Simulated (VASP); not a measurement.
# MoW3Se8 in VASP: further runs

The runs below take MoW3Se8 through single point, with PBEsol.

Program: VASP 6.6.1. These are calculated values, not measurements. Logs are shortened: lines on timing, memory, paths and dates and some standing lists are left out, and cuts for length are marked.

### Step 1. The cell of the first run

The cell holds a slab with vacuum, 12 atoms: a = 3.327 Å, b = 3.327 Å, c = 37.841 Å, α = 90.00°, β = 90.00°, γ = 120.00°.

### Step 2. Single point, PBEsol

The input, INCAR:

```
SYSTEM = MoW3Se8
  ALGO = Normal
  EDIFF = 1E-6
  ENCUT = 520
  GGA = PS
  ISIF = 2
  ISMEAR = 0
  LASPH = .TRUE.
  LCHARG = .FALSE.
  LREAL = .FALSE.
  LWAVE = .FALSE.
  NBANDS = 64
  NELECT = 104.25
  NELM = 60
  PREC = Accurate
  SIGMA = 0.05
```

The input, KPOINTS:

```
k-points
0
G
  9 9 1
  0 0 0
```

The input, POSCAR:

```
MoW3Se8
1.0
    3.3265318108      0.0000000000      0.0000000000
   -1.6632659054      2.8808610546      0.0000000000
    0.0000000000      0.0000000000     37.8409390000
Mo W Se
1 3 8
Direct
    0.0000000000      0.0000000000      0.2817720000
    0.6666666700      0.3333333300      0.0939120000
    0.6666666700      0.3333333300      0.4696320000
    0.0000000000      0.0000000000      0.6575470000
    0.6666666700      0.3333333300      0.3260290000
    0.6666666700      0.3333333300      0.7019690000
    0.0000000000      0.0000000000      0.0494840000
    0.0000000000      0.0000000000      0.4252430000
    0.0000000000      0.0000000000      0.1383620000
    0.0000000000      0.0000000000      0.5140810000
    0.6666666700      0.3333333300      0.2376150000
    0.6666666700      0.3333333300      0.6131030000
```

Potentials or basis: VASP PAW PBE potentials, release 64 (Mo_sv, W_sv, Se).

Command:

```bash
> cat potpaw_PBE.64/Mo_sv/POTCAR potpaw_PBE.64/W_sv/POTCAR potpaw_PBE.64/Se/POTCAR > POTCAR
> mpirun -np 1 vasp_std > vasp.out
```

OUTCAR:

```text
SYSTEM = MoW3Se8
   EDIFF = 1E-6
   ENCUT = 520
   GGA = PS
   ISIF = 2
   ISMEAR = 0
   LASPH = .TRUE.
   LREAL = .FALSE.
   NELECT = 104.25
   NELM = 60
   PREC = Accurate

 ion  position               nearest neighbor table
   1  0.000  0.000  0.282-  11 2.55  11 2.55  11 2.55   5 2.55   5 2.55   5 2.55
   2  0.667  0.333  0.094-   7 2.55   7 2.55   7 2.55   9 2.55   9 2.55   9 2.55
   3  0.667  0.333  0.470-   8 2.55   8 2.55   8 2.55  10 2.55  10 2.55  10 2.55
   4  0.000  0.000  0.658-   6 2.55   6 2.55   6 2.55  12 2.55  12 2.55  12 2.55
   5  0.667  0.333  0.326-   1 2.55   1 2.55   1 2.55
   6  0.667  0.333  0.702-   4 2.55   4 2.55   4 2.55
   7  0.000  0.000  0.049-   2 2.55   2 2.55   2 2.55
   8  0.000  0.000  0.425-   3 2.55   3 2.55   3 2.55
   9  0.000  0.000  0.138-   2 2.55   2 2.55   2 2.55
  10  0.000  0.000  0.514-   3 2.55   3 2.55   3 2.55
  11  0.667  0.333  0.238-   1 2.55   1 2.55   1 2.55
  12  0.667  0.333  0.613-   4 2.55   4 2.55   4 2.55

  LATTYP: Found a hexagonal cell.
 ALAT       =     3.3265318108
 C/A-ratio  =    11.3754929014

  Lattice vectors:

 A1 = (   3.3265318108,   0.0000000000,   0.0000000000)
 A2 = (  -1.6632659054,   2.8808610546,   0.0000000000)
 A3 = (   0.0000000000,   0.0000000000,  37.8409390000)

Analysis of symmetry for initial positions (statically):
=====================================================================
 Subroutine PRICEL returns:
 Original cell was already a primitive cell.

 Routine SETGRP: Setting up the symmetry group for a
 hexagonal supercell.

 Subroutine GETGRP returns: Found  6 space group operations
 (whereof  6 operations were pure point group operations)
 out of a pool of 24 trial point group operations.

The static configuration has the point symmetry C_3v.

Analysis of symmetry for dynamics (positions and initial velocities):
=====================================================================
 Subroutine PRICEL returns:
 Original cell was already a primitive cell.

 Routine SETGRP: Setting up the symmetry group for a
 hexagonal supercell.

 Subroutine GETGRP returns: Found  6 space group operations
 (whereof  6 operations were pure point group operations)
 out of a pool of 24 trial point group operations.
[... 114 lines left out ...]
   ISIF   =      2    stress and relaxation
   ISYM   =      2    0-nonsym 1-usesym 2-fastsym
   POTIM  = 0.5000    time-step for ionic-motion
   TEBEG  =    0.0;   TEEND  =   0.0 temperature during run
   PSTRESS=    0.0 pullay stress
   NELECT =     104.2500    total number of electrons
   NUPDOWN=      -1.0000    fix difference up-down
   EMIN   =  10.00;   EMAX   =-10.00  energy-range for DOS
   EFERMI =   0.00;   METHOD = LEGACY
   ISMEAR =     0;   SIGMA  =   0.05  broadening in eV -4-tet -1-fermi 0-gaus
   EFERMI_NEDOS =   21; number of points for ismear=-14 and -15
   IALGO  =     38    algorithm
   IMIX   =      4    mixing-type and parameters
     AMIX     =   0.40;   BMIX     =  1.00
     AMIX_MAG =   1.60;   BMIX_MAG =  1.00
  volume/ion in A,a.u.               =      30.22       203.93
  Fermi-wavevector in a.u.,A,eV,Ry     =   1.080459  2.041771 15.883322  1.167391
  Thomas-Fermi vector in A             =   2.216450
   LORBIT       =      0    0 simple, 1 ext, 2 COOP (PROOUT), +10 PAW based schemes
   GGA     = PS    functional components
   LHFCALC =     F    Hartree Fock is set to
   AEXX    =    0.0000 exact exchange contribution
   IVDW    =     0    specifies the selected vdW correction
   LEPSILON=     F    determine dielectric tensor
   LRPA    =     F    only Hartree local field effects (RPA)
 non-spin polarized calculation
 Gauss-broadening in eV      SIGMA  =   0.05
  energy-cutoff  :      520.00
  volume of cell :      362.64
 maximum number of plane-waves:      9813
 NGX is ok and might be reduce to    28
   NGX = 13   NGY = 13   NGZ =141

 number of electron     104.2500000 magnetization

 Free energy of the ion-electron system (eV)
  ---------------------------------------------------
  ext. energy  EPLUGINS =         0.00000000
  ---------------------------------------------------
  free energy    TOTEN  =       -90.27218936 eV

  energy without entropy =      -90.26588671  energy(sigma->0) =      -90.26903803

 E-fermi :   4.0861     XC(G=0):  -7.8764

 val. band max:        4.0846467599   @ k =   0.3333   0.3333   0.0000
 cond. band min:       4.1173129701   @ k =   0.3333   0.3333   0.0000
 fundamental gap:      0.0326662102
 Fermi energy:         4.0861432385

 k-point     1 :       0.0000    0.0000    0.0000
  band No.  band energies     occupation
      1     -71.4854      2.00000
      2     -71.4701      2.00000
      3     -71.3774      2.00000
      4     -58.0540      2.00000
      5     -35.7026      2.00000
      6     -35.6885      2.00000
[... 793 lines left out ...]
     63       5.9407      0.00000
     64       6.0346      0.00000

------------------------ aborting loop because EDIFF is reached ----------------------------------------

  FORCE on cell =-STRESS in cart. coord.  units (eV):
  Direction    XX          YY          ZZ          XY          YZ          ZX
  --------------------------------------------------------------------------------------
  -------------------------------------------------------------------------------------
  Total       -5.5136220     -5.5136220     -4.4543684      0.0000000      0.0000000      0.0000000
  in kB      -24.3596852    -24.3596852    -19.6798060      0.0000000      0.0000000      0.0000000
  external PRESSURE =     -22.7997255 kB  Pullay stress =       0.0000000 kB

 VOLUME and BASIS-vectors are now :
 -----------------------------------------------------------------------------
  energy-cutoff  :      520.00
  volume of cell :      362.64
      direct lattice vectors                 reciprocal lattice vectors
     3.326531811  0.000000000  0.000000000     0.300613389  0.173559221  0.000000000
    -1.663265905  2.880861055  0.000000000     0.000000000  0.347118442  0.000000000
     0.000000000  0.000000000 37.840939000     0.000000000  0.000000000  0.026426406

 POSITION                                       TOTAL-FORCE (eV/Angst)
 -----------------------------------------------------------------------------------
      0.00000      0.00000     10.66252        -0.000000      0.000000      0.039718
      1.66327      0.96029      3.55372         0.000000     -0.000000     -0.051948
      1.66327      0.96029     17.77132         0.000000      0.000000      0.042205
      0.00000      0.00000     24.88220        -0.000000      0.000000      0.044075
      1.66327      0.96029     12.33724        -0.000000      0.000000     -0.365559
      1.66327      0.96029     26.56317        -0.000000      0.000000     -0.465593
      0.00000      0.00000      1.87252        -0.000000      0.000000      0.460611
      0.00000      0.00000     16.09159        -0.000000      0.000000      0.309430
      0.00000      0.00000      5.23575        -0.000000      0.000000     -0.371290
      0.00000      0.00000     19.45331        -0.000000      0.000000     -0.352841
      1.66327      0.96029      8.99157        -0.000000      0.000000      0.324978
      1.66327      0.96029     23.20039        -0.000000      0.000000      0.386214
 -----------------------------------------------------------------------------------
    total drift:                               -0.000059      0.000034      0.000422

  FREE ENERGIE OF THE ION-ELECTRON SYSTEM (eV)
  ---------------------------------------------------
  free  energy   TOTEN  =       -90.2721893571 eV

  energy  without entropy=      -90.2658867117  energy(sigma->0) =      -90.26903803
```

OSZICAR:

```text
N       E                     dE             d eps       ncg     rms          rms(c)
DAV:   1     0.102137578016E+04    0.10214E+04   -0.54657E+04  1768   0.147E+03
DAV:   2    -0.165654387991E+02   -0.10379E+04   -0.10067E+04  1848   0.380E+02
DAV:   3    -0.914937755577E+02   -0.74928E+02   -0.73611E+02  1872   0.955E+01
[... 49 lines left out ...]
DAV:  53    -0.902722040605E+02    0.28725E-04   -0.11992E-04  1856   0.190E-02    0.208E-02
DAV:  54    -0.902721941056E+02    0.99548E-05   -0.19205E-05  1624   0.102E-02    0.172E-02
DAV:  55    -0.902721926535E+02    0.14522E-05   -0.26616E-06  1464   0.441E-03    0.161E-02
DAV:  56    -0.902721897449E+02    0.29085E-05   -0.26034E-05  1712   0.118E-02    0.156E-02
DAV:  57    -0.902721893571E+02    0.38782E-06   -0.54081E-06  1536   0.570E-03
   1 F= -.90272189E+02 E0= -.90269038E+02  d E =-.630265E-02
```

It took 24 min on 1 thread of Oxide Virtual Turin-like, shared host; peak memory 0.61 GiB.

What came out:

```
Free energy   : -90.2722 eV
Largest force : 0.466 eV/Å
```

Forces in eV/Å, atoms in the order of the input:
```
Mo   0.000  0.000  0.040
W    0.000  0.000 -0.052
W    0.000  0.000  0.042
W    0.000  0.000  0.044
Se   0.000  0.000 -0.366
Se   0.000  0.000 -0.466
Se   0.000  0.000  0.461
Se   0.000  0.000  0.309
Se   0.000  0.000 -0.371
Se   0.000  0.000 -0.353
Se   0.000  0.000  0.325
Se   0.000  0.000  0.386
```

Caveat: the cell carries a net charge on a neutralising background, which shifts energy and pressure; the cell is charged against a uniform background, so pressure and absolute levels hang on convention; the PAW data sets were made with another functional, which shifts forces and pressure a little; spin-orbit coupling is left out, which moves the levels of the heavy elements.

### Step 3. Single point, PBEsol

The input, INCAR:

```
  PREC = Accurate
  ENCUT = 520
  EDIFF = 1E-7
  ISMEAR = 0
  SIGMA = 0.05
  LREAL = False
  LASPH = True
  NELM = 100
  ALGO = Normal
  ISIF = 2
  LWAVE = False
  LCHARG = False
  GGA = PS
  NBANDS = 64
```

The input, KPOINTS:

```
regular mesh
0
Gamma
  9 9 1
```

POSCAR is that of step 2.

Potentials or basis: VASP PAW PBE potentials, release 64 (Mo_sv, W_sv, Se).

Command:

```bash
> cat potpaw_PBE.64/Mo_sv/POTCAR potpaw_PBE.64/W_sv/POTCAR potpaw_PBE.64/Se/POTCAR > POTCAR
> mpirun -np 1 vasp_std > vasp.out
```

It took 13 min on 1 thread of Oxide Virtual Turin-like, shared host; peak memory 0.63 GiB.

Results (log left out):

| Item | Value |
| --- | --- |
| Free energy | -91.2383 eV |
| Largest force | 0.450 eV/Å |
| Band gap on the k mesh | 1.21 eV, direct |

Forces in eV/Å, atoms in the order of the input:
```
Mo   0.000  0.000  0.047
W    0.000  0.000  0.003
W    0.000  0.000  0.031
W    0.000  0.000 -0.003
Se   0.000  0.000 -0.430
Se   0.000  0.000 -0.447
Se   0.000  0.000  0.450
Se   0.000  0.000  0.381
Se   0.000  0.000 -0.413
Se   0.000  0.000 -0.413
Se   0.000  0.000  0.383
Se   0.000  0.000  0.411
```

Levels at points of the mesh, in eV from the valence-band top:
| k point | band 50 | band 51 | band 52 | band 53 | band 54 | band 55 |
| --- | --- | --- | --- | --- | --- | --- |
| (0.00, 0.00, 0.00) | -0.35 | -0.16 | -0.04 | 2.59 | 2.59 | 2.82 |

Caveat: the PAW data sets were made with another functional, which shifts forces and pressure a little; spin-orbit coupling is left out, which moves the levels of the heavy elements.
